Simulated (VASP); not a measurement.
# LaSi3Ru (I4mm) in VASP: single point with PBEsol

Aim: the single point of LaSi3Ru with PBEsol.

Program: VASP 6.6.1. These are calculated values, not measurements. Logs are shortened: lines on timing, memory, paths and dates and some standing lists are left out, and cuts for length are marked.

**1. The cell of the first run**

It takes space group I4mm (No. 107, tetragonal). Conventional cell: a = 4.265 Å, b = 4.265 Å, c = 9.964 Å, α = 90.00°, β = 90.00°, γ = 90.00°. La (site symmetry 4mm) has 13 Si at 3.12 to 4.17 Å and 5 Ru at 3.39 to 3.42 Å and 4 La at 4.27 Å within 4.3 Å. Within 3.2 Å of Si (site symmetry 4mm) lie 1 Ru at 2.37 Å and 4 Si at 2.65 Å and 4 La at 3.12 Å. Si (site symmetry 2mm) has 2 Ru at 2.38 Å and 6 Si at 2.65 to 3.02 Å and 2 La at 3.19 Å within 3.2 Å. Within 3.1 Å of Ru (site symmetry 4mm) lie 5 Si at 2.37 to 2.38 Å.

**2. Single point, PBEsol**

INCAR

```
SYSTEM = LaSi3Ru
  ALGO = Normal
  EDIFF = 1E-6
  ENCUT = 500
  GGA = PS
  GGA_COMPAT = .False.
  ISIF = 2
  ISMEAR = 1
  LASPH = .True.
  LCHARG = .False.
  LMAXMIX = 6
  LREAL = .False.
  LWAVE = .False.
  NBANDS = 26
  NELM = 200
  PREC = Accurate
  SIGMA = 0.1
```

KPOINTS

```
k-points
0
Gamma
  10 10 10
  0 0 0
```

POSCAR

```
LaSi3Ru
1.0
   -2.1327285000      2.1327285000      4.9822325000
    2.1327285000     -2.1327285000      4.9822325000
    2.1327285000      2.1327285000     -4.9822325000
La Si Ru
1 3 1
Direct
    0.9992940000      0.9992940000      0.0000000000
    0.4177280000      0.4177280000      0.0000000000
    0.2606650000      0.7606650000      0.5000000000
    0.7606650000      0.2606650000      0.5000000000
    0.6556500000      0.6556500000      0.0000000000
```

Potentials or basis: VASP PAW PBE potentials, release 64 (La, Si, Ru_pv).

Started as:

```
cat potpaw_PBE.64/La/POTCAR potpaw_PBE.64/Si/POTCAR potpaw_PBE.64/Ru_pv/POTCAR > POTCAR
mpirun -np 1 vasp_std > vasp.out
```

OUTCAR:

```text
SYSTEM = LaSi3Ru
   EDIFF = 1E-6
   ENCUT = 500
   GGA = PS
   ISIF = 2
   ISMEAR = 1
   LASPH = .True.
   LREAL = .False.
   NELM = 200
   PREC = Accurate

 ion  position               nearest neighbor table
   1  0.999  0.999  0.000-   2 3.12   2 3.12   2 3.12   2 3.12   4 3.19   3 3.19   3 3.19   4 3.19
                             4 3.37   3 3.37   4 3.37   3 3.37   5 3.39   5 3.39   5 3.39   5 3.39
   2  0.418  0.418  0.000-   5 2.37   4 2.65   3 2.65   3 2.65   4 2.65   1 3.12   1 3.12   1 3.12
                             1 3.12
   3  0.261  0.761  0.500-   5 2.38   5 2.38   2 2.65   2 2.65   4 3.02   4 3.02   4 3.02   4 3.02
                             1 3.19   1 3.19   1 3.37   1 3.37
   4  0.761  0.261  0.500-   5 2.38   5 2.38   2 2.65   2 2.65   3 3.02   3 3.02   3 3.02   3 3.02
                             1 3.19   1 3.19   1 3.37   1 3.37
   5  0.656  0.656  0.000-   2 2.37   4 2.38   3 2.38   3 2.38   4 2.38   1 3.39   1 3.39   1 3.39
                             1 3.39   1 3.42

  LATTYP: Found a body centered tetragonal cell.
 ALAT       =     4.2654570000
 C/A-ratio  =     2.3360838006

  Lattice vectors:

 A1 = (  -2.1327285000,   2.1327285000,   4.9822325000)
 A2 = (   2.1327285000,  -2.1327285000,   4.9822325000)
 A3 = (   2.1327285000,   2.1327285000,  -4.9822325000)

Analysis of symmetry for initial positions (statically):
=====================================================================
 Subroutine PRICEL returns:
 Original cell was already a primitive cell.

 Routine SETGRP: Setting up the symmetry group for a
 body centered tetragonal supercell.

 Subroutine GETGRP returns: Found  8 space group operations
 (whereof  8 operations were pure point group operations)
 out of a pool of 16 trial point group operations.

The static configuration has the point symmetry C_4v.

Analysis of symmetry for dynamics (positions and initial velocities):
=====================================================================
 Subroutine PRICEL returns:
 Original cell was already a primitive cell.

 Routine SETGRP: Setting up the symmetry group for a
 body centered tetragonal supercell.

 Subroutine GETGRP returns: Found  8 space group operations
 (whereof  8 operations were pure point group operations)
 out of a pool of 16 trial point group operations.

The dynamic configuration has the point symmetry C_4v.

 Subroutine INISYM returns: Found  8 space group operations
 (whereof  8 operations are pure point group operations),
 and found     1 'primitive' translations

----------------------------------------------------------------------------------------

[... 103 lines left out ...]
   NFREE  =      0    steps in history (QN), initial steepest desc. (CG)
   ISIF   =      2    stress and relaxation
   ISYM   =      2    0-nonsym 1-usesym 2-fastsym
   POTIM  = 0.5000    time-step for ionic-motion
   TEBEG  =    0.0;   TEEND  =   0.0 temperature during run
   PSTRESS=    0.0 pullay stress
   NELECT =      37.0000    total number of electrons
   NUPDOWN=      -1.0000    fix difference up-down
   EMIN   =  10.00;   EMAX   =-10.00  energy-range for DOS
   EFERMI =   0.00;   METHOD = LEGACY
   ISMEAR =     1;   SIGMA  =   0.10  broadening in eV -4-tet -1-fermi 0-gaus
   EFERMI_NEDOS =   21; number of points for ismear=-14 and -15
   IALGO  =     38    algorithm
   IMIX   =      4    mixing-type and parameters
     AMIX     =   0.40;   BMIX     =  1.00
     AMIX_MAG =   1.60;   BMIX_MAG =  1.00
  volume/ion in A,a.u.               =      18.13       122.34
  Fermi-wavevector in a.u.,A,eV,Ry     =   1.214387  2.294858 20.064991  1.474735
  Thomas-Fermi vector in A             =   2.349808
   LORBIT       =      0    0 simple, 1 ext, 2 COOP (PROOUT), +10 PAW based schemes
   GGA     = PS    functional components
   LHFCALC =     F    Hartree Fock is set to
   AEXX    =    0.0000 exact exchange contribution
   IVDW    =     0    specifies the selected vdW correction
   LEPSILON=     F    determine dielectric tensor
   LRPA    =     F    only Hartree local field effects (RPA)
 non-spin polarized calculation
 Methfessel and Paxton  Order N= 1 SIGMA  =   0.10
  energy-cutoff  :      500.00
  volume of cell :       90.65
 maximum number of plane-waves:      2316
   NGX = 21   NGY = 21   NGZ = 21

 number of electron      36.9999998 magnetization

 Free energy of the ion-electron system (eV)
  ---------------------------------------------------
  ext. energy  EPLUGINS =         0.00000000
  ---------------------------------------------------
  free energy    TOTEN  =       -36.60057168 eV

  energy without entropy =      -36.60104822  energy(sigma->0) =      -36.60073053

 E-fermi :   9.3708     XC(G=0): -11.2485

 val. band max:        9.3407967784   @ k =  -0.4000  -0.4000   0.1000
 cond. band min:       9.3726281456   @ k =   0.5000   0.0000  -0.0000
 fundamental gap:      0.0318313672
 Fermi energy:         9.3707950396

 k-point     1 :       0.0000    0.0000    0.0000
  band No.  band energies     occupation
      1     -32.7114      2.00000
      2     -32.7114      2.00000
      3     -32.6982      2.00000
      4     -22.6251      2.00000
      5      -6.5953      2.00000
      6      -6.3489      2.00000
[... 685 lines left out ...]
     25      12.2077      0.00000
     26      12.2881      0.00000

 [... further k-points ...]

------------------------ aborting loop because EDIFF is reached ----------------------------------------

  FORCE on cell =-STRESS in cart. coord.  units (eV):
  Direction    XX          YY          ZZ          XY          YZ          ZX
  --------------------------------------------------------------------------------------
  -------------------------------------------------------------------------------------
  Total       -1.6900458     -1.6900458     -1.5801320      0.0000000     -0.0000000      0.0000000
  in kB      -29.8712868    -29.8712868    -27.9285775      0.0000000     -0.0000000      0.0000000
  external PRESSURE =     -29.2237171 kB  Pullay stress =       0.0000000 kB

 VOLUME and BASIS-vectors are now :
 -----------------------------------------------------------------------------
  energy-cutoff  :      500.00
  volume of cell :       90.65
      direct lattice vectors                 reciprocal lattice vectors
    -2.132728500  2.132728500  4.982232500     0.000000000  0.234441468  0.100356617
     2.132728500 -2.132728500  4.982232500     0.234441468  0.000000000  0.100356617
     2.132728500  2.132728500 -4.982232500     0.234441468  0.234441468  0.000000000

 POSITION                                       TOTAL-FORCE (eV/Angst)
 -----------------------------------------------------------------------------------
      0.00000      0.00000      9.95743         0.000000      0.000000     -0.028675
      0.00000      0.00000      4.16244        -0.000000     -0.000000      0.115513
      2.13273      0.00000      2.59739         0.000000     -0.000000     -0.023683
      0.00000      2.13273      2.59739        -0.000000      0.000000     -0.023683
      0.00000      0.00000      6.53320        -0.000000     -0.000000     -0.039472
 -----------------------------------------------------------------------------------
    total drift:                                0.000000      0.000000      0.000195

  FREE ENERGIE OF THE ION-ELECTRON SYSTEM (eV)
  ---------------------------------------------------
  free  energy   TOTEN  =       -36.6005716845 eV

  energy  without entropy=      -36.6010482208  energy(sigma->0) =      -36.60073053
```

Run time: 7.2 min. Hardware: 1 thread of Intel Xeon Platinum 8259CL at 2.50GHz (Skylake/Cascade Lake), shared host; peak memory 0.45 GiB.

Results:

```yaml
Free_energy: -36.6006 eV
Pressure: -2.9 GPa
Largest_force: 0.116 eV/Å
Band_gap_on_the_k_mesh: zero (an odd number of electrons rules out a gap without spin polarisation)
```

Forces in eV/Å, atoms in the order of the input:
```
La   0.000  0.000 -0.029
Si   0.000  0.000  0.116
Si   0.000  0.000 -0.024
Si   0.000  0.000 -0.024
Ru   0.000  0.000 -0.039
```

Levels at points of the mesh, in eV from the Fermi level:
```
           k point  band 17  band 18  band 19  band 20  band 21  band 22
(0.00, 0.00, 0.00)    -0.80    -0.80     0.58     0.58     1.68     2.34
(0.50, 0.00, 0.00)    -1.46    -1.00     0.00     0.69     2.00     2.47
(0.50, 0.50, 0.00)    -2.00    -1.31    -0.94     2.30     2.35     2.64
(0.50, 0.50, 0.50)    -1.59     0.25     1.07     1.07     1.66     1.88
```

Caveat: the PAW data sets were made with another functional, which shifts forces and pressure a little; spin-orbit coupling is left out, which moves the levels of the heavy elements.
